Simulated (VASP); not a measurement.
The system is LiRh.

```
Rh Li
1.0
     2.65230    0.00000    0.00000
    -1.32615    2.29696    0.00000
     0.00000    0.00000    4.32660
Rh Li
1 1
Direct
  0.66667 0.33333 0.00000
  0.00000 0.00000 0.50000
```

The cell comes from a database or a generator and needn't be the stable form of this composition.

| Quantity | Value |
| --- | --- |
| Program | VASP 6.6.1 |
| Task | relaxation of cell and atoms |
| Functional | BLYP |
| Dispersion | D4 |
| Potentials or basis | VASP PAW PBE potentials, release 64 (Rh_pv, Li_sv) |
| Cutoff | 600 eV |
| k mesh | 11 × 11 × 6 |
| Occupations | fermi-dirac, width 0.05 eV |
| Spin | no spin polarisation |

At the start: pressure -0.8 GPa; volume 13.18 Å³/atom.

Question: How do energy, volume and symmetry change on relaxing?

Answer: Over 6 steps the energy falls by 9.4 meV/atom and the volume is 12.89 Å³/atom (-2.2 %); space group P-6m2 (No. 187, to 0.05 Å).

Step by step:
```tsv
step	energy change (eV)	largest force (eV/Å)	pressure (GPa)	volume (Å³)
1	0.0000	0.0000	-0.83	26.36
2	-0.0170	0.0000	-1.01	26.09
3	-0.0183	0.0000	-0.96	25.98
4	-0.0183	0.0000	-0.95	25.99
5	-0.0187	0.0000	0.59	25.66
6	-0.0189	0.0000	-0.02	25.79
```

Final structure:
```yaml
crystal:
  lattice:
    - [2.67019, 0.00000, 0.00000]
    - [-1.33509, 2.31245, 0.00000]
    - [0.00000, 0.00000, 4.17664]
  atoms:
    - { symbol: Rh, position: [0.66667, 0.33333, 0.00000] }
    - { symbol: Li, position: [0.00000, 0.00000, 0.50000] }
```

Caveat: the cutoff is under 1.25 times the usual one of these potentials, so pressure, stress and relaxed cells hold a basis-set (Pulay) error; the PAW data sets were made with another functional, which shifts forces and pressure a little; pairwise dispersion overbinds metals, which lowers pressure and volume.

The BLYP+D4 cell relaxation behind this (2 atoms in its input) took 84 s on one MPI rank of Intel Xeon Platinum 8488C (Sapphire Rapids). The command was `mpirun -np 1 vasp_std > vasp.out`. The host was shared with other jobs, which can slow a run.
